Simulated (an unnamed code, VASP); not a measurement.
## Cross-check of Zr between VASP and the unnamed code

Wanted: the spread between two codes on one cell, functional and k mesh. Of the first pair: The cell is taken from a series of runs on this material, whose earlier steps may have relaxed, scaled, displaced or heated it; both programs get it as it stands.

Calculated with the unnamed code; plane waves, with VASP 6.6.1 beside it; PBEsol.

## Step 1: The structure

The cell holds 6 atoms: 6 Zr. Its edges and angles: a = 3.232 Å, b = 3.232 Å, c = 25.867 Å, α = 90.0°, β = 90.0°, γ = 120.0°. It derives from Zr (Zirconium). As first built, before any earlier steps moved the atoms or strained the cell (in the runner's words): stoichiometric True; symmetric True. Vacuum lies along c.

Coordinates:

```
Zr
1.0
     3.23200    0.00000    0.00000
    -1.61600    2.79899    0.00000
     0.00000    0.00000   25.86750
Zr
6
Cartesian
  0.0000 1.8660 19.1683
  1.6160 0.9330 16.7893
  0.0000 1.8660 14.2205
  1.6160 0.9330 11.6470
  0.0000 1.8660 9.0782
  1.6160 0.9330 6.6992
```

## Step 2: VASP: single point, PBEsol, pair 1

A single point takes one fixed geometry, so differences don't come from the geometry; what else differs is listed under the comparison.

Lines of VASP's logs that name or quote its potential files are left out.

Input file INCAR:

```
SYSTEM = Zr
PREC = Accurate
ENCUT = 400
EDIFF = 1E-06
NELM = 120
ISMEAR = -1
SIGMA = 0.05
LREAL = .FALSE.
ALGO = Normal
GGA = PS
NBANDS = 44
LASPH = .TRUE.
LORBIT = 11
LWAVE = .FALSE.
LCHARG = .FALSE.
ISIF = 2
GGA_COMPAT = .FALSE.
KPAR = 2
```

Input file POSCAR:

```
Zr
1.0
    3.2320000000      0.0000000000      0.0000000000
   -1.6160000000      2.7989941050      0.0000000000
    0.0000000000      0.0000000000     25.8675000000
Zr
6
Direct
    0.3333333333      0.6666666667      0.7410178074
    0.6666666666      0.3333333334      0.6490514814
    0.3333333333      0.6666666667      0.5497438870
    0.6666666666      0.3333333334      0.4502561130
    0.3333333333      0.6666666667      0.3509485186
    0.6666666666      0.3333333334      0.2589821926
```

Input file KPOINTS:

```
Automatic mesh
0
Gamma
12 12 1
0 0 0
```

Potentials, in the order of the species: Zr_sv (PBE family, release 64).

The run is started by

```sh
> mpirun -np 2 vasp_std
```

Numbers of over 12 decimals in the logs are rounded to 6 here.

What it wrote:

```text
[banner, memory and clock lines left out]
running    2 mpi-ranks, on    1 nodes
 distrk:  each k-point on    1 cores,    2 groups
 distr:  one band on    1 cores,    1 groups

 POSCAR found type information on POSCAR Zr
 POSCAR found :  1 types and       6 ions
|                                                                             |
|               ----> ADVICE to this user running VASP <----                  |
|                                                                             |
|     You enforced a specific xc type in the INCAR file but a different       |
|     [... a line on the potential file left out ...]
|     I HOPE YOU KNOW WHAT YOU ARE DOING!                                     |
|                                                                             |

 LDA part: xc-table for (Slater+PW92), standard interpolation
 POSCAR, INCAR and KPOINTS ok, starting setup
 FFT: planning ... GRIDC
 FFT: planning ... GRID_SOFT
 FFT: planning ... GRID
 WAVECAR not read
 entering main loop
       N       E                     dE             d eps       ncg     rms          rms(c)
DAV:   1     0.644313612890E+03    0.64431E+03   -0.34917E+04  2000   0.127E+03
DAV:   2     0.123586093767E+02   -0.63196E+03   -0.62120E+03  1920   0.411E+02
DAV:   3    -0.477363270726E+02   -0.60095E+02   -0.58794E+02  2712   0.806E+01
DAV:   4    -0.562197929536E+02   -0.84835E+01   -0.84290E+01  2756   0.302E+01
DAV:   5    -0.570397396786E+02   -0.81995E+00   -0.81827E+00  2544   0.744E+00    0.271E+01
DAV:   6    -0.780496659054E+02   -0.21010E+02   -0.17429E+02  2424   0.402E+01    0.221E+01
DAV:   7    -0.675284688231E+02    0.10521E+02   -0.52232E+02  2320   0.326E+01    0.165E+01
DAV:   8    -0.553645055944E+02    0.12164E+02   -0.80651E+01  2344   0.211E+01    0.976E+00
DAV:   9    -0.529020138091E+02    0.24625E+01   -0.17958E+01  2288   0.969E+00    0.574E+00
DAV:  10    -0.529057876052E+02   -0.37738E-02   -0.19233E+00  2440   0.286E+00    0.511E+00
DAV:  11    -0.528998174126E+02    0.59702E-02   -0.11633E-01  2608   0.673E-01    0.514E+00
DAV:  12    -0.527070706147E+02    0.19275E+00   -0.29768E-01  2328   0.177E+00    0.427E+00
DAV:  13    -0.525655535527E+02    0.14152E+00   -0.96407E-01  2200   0.546E+00    0.236E+00
DAV:  14    -0.525602524510E+02    0.53011E-02   -0.76956E-02  2268   0.124E+00    0.208E+00
[...]
DAV:  22    -0.525198153606E+02    0.77629E-05   -0.92246E-05  2108   0.421E-02    0.351E-02
DAV:  23    -0.525199296180E+02   -0.11426E-03   -0.38633E-04  2396   0.732E-02    0.292E-02
DAV:  24    -0.525199626585E+02   -0.33041E-04   -0.95828E-05  2244   0.359E-02    0.338E-02
DAV:  25    -0.525199913231E+02   -0.28665E-04   -0.16481E-05  1728   0.224E-02    0.149E-02
DAV:  26    -0.525200095876E+02   -0.18265E-04   -0.73630E-06  1680   0.132E-02    0.651E-03
DAV:  27    -0.525200203830E+02   -0.10795E-04   -0.59886E-06  1612   0.968E-03    0.187E-03
DAV:  28    -0.525200231738E+02   -0.27908E-05   -0.92083E-07  1188   0.548E-03    0.306E-03
DAV:  29    -0.525200237359E+02   -0.56206E-06   -0.57568E-07  1056   0.388E-03
   1 F= -.52520024E+02 E0= -.52492642E+02  d E =-.547637E-01
```

OUTCAR, selected parts (step 2):

```text
ion  position               nearest neighbor table
   1  0.333  0.667  0.741-   2 3.02   2 3.02   2 3.02
   2  0.667  0.333  0.649-   1 3.02   1 3.02   1 3.02   3 3.18   3 3.18   3 3.18
   3  0.333  0.667  0.550-   2 3.18   2 3.18   2 3.18   4 3.18   4 3.18   4 3.18
   4  0.667  0.333  0.450-   5 3.18   5 3.18   5 3.18   3 3.18   3 3.18   3 3.18
   5  0.333  0.667  0.351-   6 3.02   6 3.02   6 3.02   4 3.18   4 3.18   4 3.18
   6  0.667  0.333  0.259-   5 3.02   5 3.02   5 3.02

  LATTYP: Found a hexagonal cell.
 ALAT       =     3.2320000000
 C/A-ratio  =     8.0035581683

 Subroutine GETGRP returns: Found 12 space group operations
 (whereof 12 operations were pure point group operations)

The static configuration has the point symmetry D_3d.

 Found     19 irreducible k-points:

   k-points           NKPTS =     19   k-points in BZ     NKDIM =     19   number of bands    NBANDS=     44

   dimension x,y,z NGX =    24 NGY =   24 NGZ =  180
   dimension x,y,z NGXF=    48 NGYF=   48 NGZF=  360

   ENCUT  =  400.0 eV  29.40 Ry    5.42 a.u.   5.27  5.27 42.18*2*pi/ulx,y,z

   NELECT =      72.0000    total number of electrons

 k-points in reciprocal lattice and weights: Automatic mesh
   0.00000000  0.00000000  0.00000000       0.007
   0.08333333 -0.00000000  0.00000000       0.042
   0.16666667  0.00000000  0.00000000       0.042
   0.25000000  0.00000000  0.00000000       0.042
   0.33333333  0.00000000  0.00000000       0.042
   0.41666667  0.00000000  0.00000000       0.042
   0.50000000  0.00000000  0.00000000       0.021
   0.08333333  0.08333333  0.00000000       0.042
   0.16666667  0.08333333  0.00000000       0.083
[...]
0.33333333  0.25000000  0.00000000       0.083
   0.33333333  0.33333333  0.00000000       0.014

 average (electrostatic) potential at core
       1 -79.8524       2 -79.4616       3 -79.6213       4 -79.6213       5 -79.4616
       6 -79.8524

 E-fermi :   3.6653

 k-point     1 :       0.0000    0.0000    0.0000
  band No.  band energies     occupation
    ...
     28       0.0899      2.00000
     29       0.4710      2.00000
     30       0.6055      2.00000
     31       3.4593      1.96804
     32       3.5642      1.76621
     33       4.0568      0.00079
     34       4.2184      0.00003
     35       4.3133      0.00000
     36       4.3133      0.00000
     37       4.3158      0.00000
    ...

 k-point     2 :       0.0833   -0.0000    0.0000
  band No.  band energies     occupation
    ...
     28       0.2733      2.00000
     29       0.6586      2.00000
     30       0.7863      2.00000
     31       3.3350      1.99730
     32       3.4313      1.98162
     33       3.8509      0.04773
     34       3.9031      0.01706
     35       4.0540      0.00084
     36       4.1583      0.00010
     37       4.2284      0.00003
    ...

 k-point     3 :       0.1667    0.0000    0.0000
  band No.  band energies     occupation
    ...
     31       2.9498      2.00000
     32       3.0129      2.00000
     33       3.3400      1.99702
     34       3.4457      1.97555
     35       3.5752      1.71717
     36       3.8156      0.09434
     37       3.8501      0.04848
     38       4.1896      0.00006
     39       4.4365      0.00000
     40       4.5665      0.00000
    ...

  Total       -3.7338725     -3.7338725     -0.5393758     -0.0000000      0.0000000     -0.0000000
  in kB      -25.5647925    -25.5647925     -3.6929568     -0.0000000      0.0000000     -0.0000000
  external PRESSURE =     -18.2741806 kB  Pullay stress =       0.0000000 kB

  energy-cutoff  :      400.00
  volume of cell :      234.01
      direct lattice vectors                 reciprocal lattice vectors
     3.232000000  0.000000000  0.000000000     0.309405941  0.178635603  0.000000000
    -1.616000000  2.798994105  0.000000000     0.000000000  0.357271206  0.000000000
     0.000000000  0.000000000 25.867500000     0.000000000  0.000000000  0.038658548

 POSITION                                       TOTAL-FORCE (eV/Angst)
 -----------------------------------------------------------------------------------
     -0.00000      1.86600     19.16828        -0.000000      0.000000      0.000793
      1.61600      0.93300     16.78934        -0.000000     -0.000000      0.005652
     -0.00000      1.86600     14.22050         0.000000     -0.000000     -0.137126
      1.61600      0.93300     11.64700         0.000000      0.000000      0.137126
     -0.00000      1.86600      9.07816         0.000000      0.000000     -0.005652
      1.61600      0.93300      6.69922        -0.000000     -0.000000     -0.000793
 -----------------------------------------------------------------------------------
    total drift:                                0.000003     -0.000002     -0.000000

  FREE ENERGIE OF THE ION-ELECTRON SYSTEM (eV)
  ---------------------------------------------------
  free  energy   TOTEN  =       -52.5200237359 eV

  energy  without entropy=      -52.4652600415  energy(sigma->0) =      -52.49264189

 total charge
# of ion       s       p       d       tot
------------------------------------------
    1        2.251   5.928   1.659   9.837
    2        2.242   5.961   1.666   9.869
    3        2.236   5.955   1.636   9.826
    4        2.236   5.955   1.636   9.826
    5        2.242   5.961   1.666   9.869
    6        2.251   5.928   1.659   9.837
--------------------------------------------------
tot         13.459  35.686   9.921  59.066

[... 3 further parts left out ...]
```

## Step 3: unnamed code: single point, PBEsol, pair 1

The unnamed code runs on its PAW soft_1 files.

The same cell, functional, mesh and smearing now go to the unnamed code, which takes its cutoff from its data sets.

Input file input.yaml:

```yaml
crystal:
  lattice:
    - [3.232, 0.0, 0.0]
    - [-1.616, 2.798994105, 0.0]
    - [0.0, 0.0, 25.8675]
  atoms:
    - { symbol: Zr, position: [0.3333333333, 0.6666666667, 0.7410178074] }
    - { symbol: Zr, position: [0.6666666667, 0.3333333333, 0.6490514814] }
    - { symbol: Zr, position: [0.3333333333, 0.6666666667, 0.549743887] }
    - { symbol: Zr, position: [0.6666666667, 0.3333333333, 0.450256113] }
    - { symbol: Zr, position: [0.3333333333, 0.6666666667, 0.3509485186] }
    - { symbol: Zr, position: [0.6666666667, 0.3333333333, 0.2589821926] }
kpoints:
  mp_grid: { grid: [12, 12, 1] }
scf:
  occupations: { method: fermi_dirac, width: 0.05 }
  n_extra_bands: 9
hamiltonian:
  xc: pbesol
  pseudopotentials: { kind: paw, paw: { folder: soft_1 }, xc_functional: pbe }
output:
  forces: true
  write_potential: true
  volumetric_format: []
  dos:
    projected: true
    de: 0.05
    e_range: [-30, 12]
    method: { smearing: { sigma: 0.15, scheme: gaussian } }
  eigenstates:
    kpoints:
      - [0.33333333, 0.33333333, 0.0]
      - [0.31666667, 0.31666667, 0.0]
      - [0.3, 0.3, 0.0]
      - [0.28333333, 0.28333333, 0.0]
      - [0.26666667, 0.26666667, 0.0]
      - [0.25, 0.25, 0.0]
      - [0.23333333, 0.23333333, 0.0]
      - [0.21666667, 0.21666667, 0.0]
      - [0.2, 0.2, 0.0]
      - [0.18333333, 0.18333333, 0.0]
      - [0.16666667, 0.16666667, 0.0]
      - [0.15, 0.15, 0.0]
      - [0.13333333, 0.13333333, 0.0]
      - [0.11666667, 0.11666667, 0.0]
      - [0.1, 0.1, 0.0]
      - [0.08333333, 0.08333333, 0.0]
      - [0.06666667, 0.06666667, 0.0]
      - [0.05, 0.05, 0.0]
      - [0.03333333, 0.03333333, 0.0]
      - [0.01666667, 0.01666667, 0.0]
      - [0.0, 0.0, 0.0]
      - [0.02777778, 0.0, 0.0]
      - [0.05555556, 0.0, 0.0]
      - [0.08333333, 0.0, 0.0]
      - [0.11111111, 0.0, 0.0]
      - [0.13888889, 0.0, 0.0]
      - [0.16666667, 0.0, 0.0]
      - [0.19444444, 0.0, 0.0]
      - [0.22222222, 0.0, 0.0]
      - [0.25, 0.0, 0.0]
      - [0.27777778, 0.0, 0.0]
      - [0.30555556, 0.0, 0.0]
      - [0.33333333, 0.0, 0.0]
      - [0.36111111, 0.0, 0.0]
      - [0.38888889, 0.0, 0.0]
      - [0.41666667, 0.0, 0.0]
      - [0.44444444, 0.0, 0.0]
      - [0.47222222, 0.0, 0.0]
      - [0.5, 0.0, 0.0]
      - [0.48333333, 0.03333333, 0.0]
      - [0.46666667, 0.06666667, 0.0]
      - [0.45, 0.1, 0.0]
      - [0.43333333, 0.13333333, 0.0]
      - [0.41666667, 0.16666667, 0.0]
      - [0.4, 0.2, 0.0]
      - [0.38333333, 0.23333333, 0.0]
      - [0.36666667, 0.26666667, 0.0]
      - [0.35, 0.3, 0.0]
    e_range: [-8.0, 4.0]
    unfold:
      supercell_matrix: [[1, 0, 0], [0, 1, 0], [0, 0, 1]]
      layers:
        axis: 3
        edges: [0.104348, 0.400602, 0.400702, 0.599298, 0.599398, 0.895652]
```

The run is started by

```sh
> dft run input.yaml --threads 4 --pin off --max-ram 14336MiB --backend cpu --events-out ev --progress --plain --runs-dir out
```

What it wrote:

```text
scf.n_extra_bands = 9 over 36 filled bands (N_el = 72.0): the run solves 45 bands
Engine: dft, x86_64-unknown-linux-gnu
Pseudopotentials: kind: paw
Pseudopotential: Zr, paw, valence charge 12, recommended cutoff 420 eV (normal), soft_1/Zr.paw
Functional definition: PBEsol
  exchange = pbesol_x
  correlation = pbesol_c
Crystal: 6 atoms, lattice volume = 234.006 Å³
Basis set: ecut = 420 eV, 4671 PW (Γ), exchange–correlation on 48×48×360 points (8 copies of the dense FFT grid, shifted against one another)
Bands: 45, of which v1, the nominal top of the filled ones, is band 36 counted from 1 (35 counted from 0)
Symmetry: 12 space group operations
Space group: P-3m1 (ITA 164), of the structure as read, at distance tolerance 6.2e-5 Å
k-points: 19 of 144
Non-local potential: Zr, projectors of the file, l = 0: 3, l = 1: 2, l = 2: 2, l = 3: 1
PAW form: soft (Blöchl's): semilocal exchange-correlation on the pseudo side does not see the compensation charge
PAW frozen core: Zr, regenerated for the run's functional, and the local potential with it (the file was generated under x = pbe(κ = 0.804, μ = 0.219515), c = pbe(β = 0.066725))
PAW one-centre angular grid: Zr, 590 points (default); XC on 64 Gauss nodes
Initial density: superposition of atomic densities (neutral atoms: chi_scale 0, normalization atom)
Initial wavefunctions: pseudopotential atomic-orbital guess
Functional: x = pbesol(κ = 0.804, μ = 0.123457), c = pbesol(β = 0.046)
SCF iter   1: F=—  HF=-24773.490282 eV  |F-HF|=—  |Δ(HF+E_count)|=         —  Δρ=3.62e-2  dr2=6.92e1  ethr=3.10e-3  ⟨swp⟩=9.3  Hψ=4073  notcnv=0
preconditioner: auto → LDOS  [metal: Δε(μ)=0.019 eV  Ē_g=2.905 eV  σ=0.050 eV  W_gap=0.09  n_scr=18 (ndim 8)  ℏωp=11.9 eV  f_vac=0.346  D(μ)=7.56/eV (n_scr^D=60)  β→1.0]
SCF iter   2: F=—  HF=-24773.284006 eV  |F-HF|=—  |Δ(HF+E_count)|=   2.06e-1  Δρ=3.91e-2  dr2=1.25e2  ethr=3.10e-3  ⟨swp⟩=8.1  Hψ=2941  notcnv=0  defer=5
SCF iter   3: F=—  HF=-24770.009731 eV  |F-HF|=—  |Δ(HF+E_count)|=    3.27e0  Δρ=6.67e-3  dr2=2.49e-1  ethr=3.10e-3  ⟨swp⟩=5.7  Hψ=2457  notcnv=0  defer=2
SCF iter   4: F=—  HF=-24769.976905 eV  |F-HF|=—  |Δ(HF+E_count)|=   3.28e-2  Δρ=2.12e-3  dr2=2.26e-2  ethr=3.46e-4  ⟨swp⟩=4.3  Hψ=1671  notcnv=0
SCF iter   5: F=—  HF=-24769.977886 eV  |F-HF|=—  |Δ(HF+E_count)|=   9.81e-4  Δρ=7.69e-4  dr2=1.77e-2  ethr=3.14e-5  ⟨swp⟩=2.1  Hψ=1113  notcnv=0
SCF iter   6: F=—  HF=-24769.977581 eV  |F-HF|=—  |Δ(HF+E_count)|=   3.05e-4  Δρ=1.84e-4  dr2=1.78e-4  ethr=2.46e-5  ⟨swp⟩=1.1  Hψ=856  notcnv=0
SCF iter   7: F=—  HF=-24769.977572 eV  |F-HF|=—  |Δ(HF+E_count)|=   9.20e-6  Δρ=7.82e-5  dr2=8.97e-5  ethr=2.47e-7  ⟨swp⟩=2.6  Hψ=1511  notcnv=0
SCF iter   8: F=—  HF=-24769.977408 eV  |F-HF|=—  |Δ(HF+E_count)|=   1.64e-4  Δρ=3.42e-5  dr2=1.85e-5  ethr=1.25e-7  ⟨swp⟩=1.1  Hψ=859  notcnv=0
SCF iter   9: F=—  HF=-24769.977407 eV  |F-HF|=—  |Δ(HF+E_count)|=   7.23e-7  Δρ=1.17e-5  dr2=3.38e-6  ethr=2.57e-8  ⟨swp⟩=1.9  Hψ=950  notcnv=0
SCF iter  10: F=—  HF=-24769.977407 eV  |F-HF|=—  |Δ(HF+E_count)|=   1.49e-7  Δρ=3.98e-6  dr2=1.63e-7  ethr=4.69e-9  ⟨swp⟩=2.1  Hψ=1046  notcnv=0
SCF iter  11: F=-24769.977407 eV  HF=-24769.977407 eV  |F-HF|=4.53e-9  |Δ(HF+E_count)|=   1.75e-8  Δρ=1.34e-6  dr2=1.37e-8  ethr=1.39e-10  ⟨swp⟩=15.5  Hψ=7113  notcnv=0
SCF 1 converged in 11 iterations: F = -24769.977407 eV  dr2 = 1.37e-8
  greatest PAW one-centre occupation: 0.996 electrons in one spin orbital (limit 2), on the Zr atom at site 4 (counted from 0), in its partial waves of l = 0
NSCF: frozen V_eff on 48 k-points
WARN: The output density's exchange-correlation potential varies sharply where the density is thin. Do not read a vacuum level from v_tot or v_xc, or from such a field of the output density. On a cell that repeats whose density bears no net charge and no dipole along the vacuum's axis use v_es (v_loc + v_h of the components); under efield.dipole_correction with no amplitude use v_es + v_field, which holds any externa [...]
SCF converged after 11 iterations
Free energy (F): -24769.977407 eV
Harris-Foulkes:  -24769.977407 eV  (|F-HF|=4.53e-9)
Internal energy: -24769.922658 eV  (E = F + TS)
E sigma→0 (E₀):  -24769.950033 eV
Entropy (-TS):   -0.054749 eV (-9.125 meV/atom)
Fermi energy:    6.640513 eV
--- Per-component energies (eV) ---
  E_band       = -1105.567525
  E_kinetic    = 1891.664915
  E_local      = -43321.304346  (includes V_loc(G=0)·N_el)
  E_nonlocal   = 462.513918
  E_hartree    = 20761.300692
  E_xc         = -917.732606
  E_vxc        = -1088.817608  (∫ρ·V_xc dr)
  E_paw        = -17459.389104  (= ΣΔE_a)
  E_vpaw       = -572.237913  (= ΣTr[D̂ρ^β])
  E_aug_tail   = -0.000150  (compensation charges beyond the density's cutoff)
  E_ewald      = 13812.029697
  E_core_change = 0.994326  (= ΣΔE_core)
  E_smearing   = -0.054749  (= −TS)
  E_closure    = 0.000000  (closes the sum)
  Σ components = -24769.977407   (vs F -24769.977407, Δ=0.00e0)
--- Forces (eV/Å), atoms counted from 1 ---
  atom   1  Zr    -0.00000000    -0.00000000    -0.00545589
  atom   2  Zr    -0.00000000     0.00000000     0.00680921
  atom   3  Zr     0.00000000    -0.00000000    -0.13663060
  atom   4  Zr     0.00000000     0.00000000     0.13663060
  atom   5  Zr     0.00000000    -0.00000000    -0.00680921
  atom   6  Zr     0.00000000     0.00000000     0.00545589
  max |Σ_I F_I| component: 6.94e-18 eV/Å
--- Band table (eV; the first three rows and the last of 19) ---
  k-point 0: bands = [... 32 lower, 7.0319, 7.1938, 7.2867, 7.2867, 7.2894, 7.2894, 7.4046, 7.4046, ... 5 higher]
  k-point 1: bands = [... 32 lower, 6.8255, 6.8780, 7.0284, 7.1323, 7.2028, 7.4121, 7.4484, 7.4963, ... 5 higher]
  k-point 2: bands = [... 32 lower, 6.3151, 6.4206, 6.5497, 6.7909, 6.8249, 7.1640, 7.4108, 7.5410, ... 5 higher]
  k-point 18: bands = [... 32 lower, 5.5249, 5.7903, 5.7903, 6.6760, 6.6760, 6.7634, 6.7724, 6.7854, ... 5 higher]
```

Run time: 25 s. Hardware: 4 threads of Intel Xeon at 2.50GHz (Skylake/Cascade Lake), shared host; peak memory 0.73 GiB.

## Step 4: Side by side

Known differences besides the potentials themselves: the cutoff is 420 eV in the unnamed code and 400 eV in VASP; the unnamed code makes its cores anew for this functional, VASP keeps those of its PBE data sets. Total energies have different zeros and are not compared.

Forces (eV/Å; atoms numbered as in POSCAR):

```csv
atom,"unnamed code x, y, z","VASP x, y, z"
Zr1,"0.000, 0.000, -0.005","0.000, 0.000, 0.001"
Zr2,"0.000, 0.000, 0.007","0.000, 0.000, 0.006"
Zr3,"0.000, 0.000, -0.137","0.000, 0.000, -0.137"
Zr4,"0.000, 0.000, 0.137","0.000, 0.000, 0.137"
Zr5,"0.000, 0.000, -0.007","0.000, 0.000, -0.006"
Zr6,"0.000, 0.000, 0.005","0.000, 0.000, -0.001"
```

The forces differ by 2.1 meV/Å r.m.s., which is 4.6 % of the r.m.s. force of 0.046 eV/Å (both taken over all components). Where the cell holds vacuum, a pressure given here is an average over it and none of the material.

(Part 1 of 2 ends here.)

[Lines on the potential files, build, host, timing and source positions are cut from VASP's logs without a mark.]

[Logs are printed without paths, hosts, clocks, repeated set-up lines and the standing remarks that a program may print on its own settings, such as how far it seeks lower states.]

[Hosts, paths, dates, database ids (printed as entryN), source tags and the programs' standing remarks are cut or masked in the printed files.]

[VASP runs that did not converge can be left out without a line of their own.]
